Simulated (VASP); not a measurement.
The system is NaSe.

```
Na Se
1.0
     4.23311    0.00000    0.00000
     2.11655    3.66598    0.00000
     2.11655    1.22199    3.45632
Na Se
1 1
Direct
  0.00000 0.00000 0.00000
  0.50000 0.50000 0.50000
```

| Item | Value |
| --- | --- |
| Program | VASP 6.6.1 |
| Task | relaxation of cell and atoms |
| Functional | PBEsol |
| Potentials or basis | VASP PAW PBE potentials, release 64 (Na_pv, Se) |
| Cutoff | 600 eV |
| k mesh | 7 × 7 × 7 |
| Occupations | methfessel-paxton, width 0.02 eV |
| Spin | no spin polarisation |

At the start: pressure -1.8 GPa; volume 26.82 Å³/atom.

**Question.** Where does the relaxation end?

**Answer.** Over 3 steps the energy falls by 12.6 meV/atom and the volume is 24.80 Å³/atom (-7.5 %); space group Fm-3m (No. 225, to 0.1 Å) before and after.

The path:
| step | energy change (eV) | largest force (eV/Å) | pressure (GPa) | volume (Å³) |
| --- | --- | --- | --- | --- |
| 1 | 0.0000 | 0.0000 | -1.76 | 53.64 |
| 2 | -0.0192 | 0.0000 | -0.93 | 51.38 |
| 3 | -0.0252 | 0.0000 | -0.09 | 49.59 |

Final structure:
```xyz
2
Lattice="4.1239 0.0000 0.0000 2.0620 3.5714 0.0000 2.0620 1.1905 3.3672" Properties=species:S:1:pos:R:3 pbc="T T T"
Na    2.0620    1.1905    3.3672
Se    4.1239    2.3809    1.6836
```

Caveat: the PAW data sets were made with another functional, which shifts forces and pressure a little.

Run time: a run of the PBEsol cell relaxation behind this (2 atoms in its input) took 23 s of wall time on one MPI rank of Intel Xeon Platinum 8488C (Sapphire Rapids). Launch command: `mpirun -np 1 vasp_std > vasp.out`. The host was shared with other jobs.
